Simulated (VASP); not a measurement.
# HfS₂: self-consistent run

HfS₂, slab, 6 atoms in the cell. AM05; PAW potentials S, Hf_pv (PBE set).

What the run is for: a run that is hard to end; Accuracy asked: standard; Way to the ground state: all bands at once from scratch.

## Input

INCAR:
```
  GGA = AM
  LDIPOL = True
  IDIPOL = 3
  DIPOL = 0.5 0.5 0.500
  ISMEAR = 0
  SIGMA = 0.03
  LWAVE = False
  LCHARG = False
  ISIF = 0
  NELM = 100
  ALGO = All
  PREC = Accurate
  LASPH = True
  LREAL = False
  EDIFF = 1E-6
  GGA_COMPAT = False
  ENCUT = 400
  EFERMI = MIDGAP
  NELMDL = -8
  ISEARCH = 1
```

KPOINTS:
```
k-points
0
Gamma
  5 5 1
```

POSCAR:
```
HfS2
1.0
    3.6396641800      0.0000000000      0.0000000000
   -1.8198320900      3.1520416411      0.0000000000
    0.0000000000      0.0000000000     23.9143686843
S Hf
4 2
Direct
    0.6666666700      0.3333333400      0.3136189836
    0.3333333300      0.6666666600      0.4331624368
    0.6666666700      0.3333333400      0.5668375632
    0.3333333300      0.6666666600      0.6863810164
    0.0000000000      0.0000000000      0.3733907102
    0.0000000000      0.0000000000      0.6266092898
```

Commands:
```
cat potpaw_PBE.64/S/POTCAR potpaw_PBE.64/Hf_pv/POTCAR > POTCAR
mpirun -np 1 vasp_std > vasp.out
```

## Result

- Gap on the mesh (eV): 1.268
- Fermi level (eV): -1.058

Levels at the zone centre (eV from the valence top there):

| 1 | 2 | 3 |
|---|---|---|
| 0.000 | 0.000 | 1.988 |

The largest force is 0.152 eV/A.

VASP 6.6.1 took 268 s on 1 core (Intel Xeon Platinum 8488C (Sapphire Rapids)), a shared host.
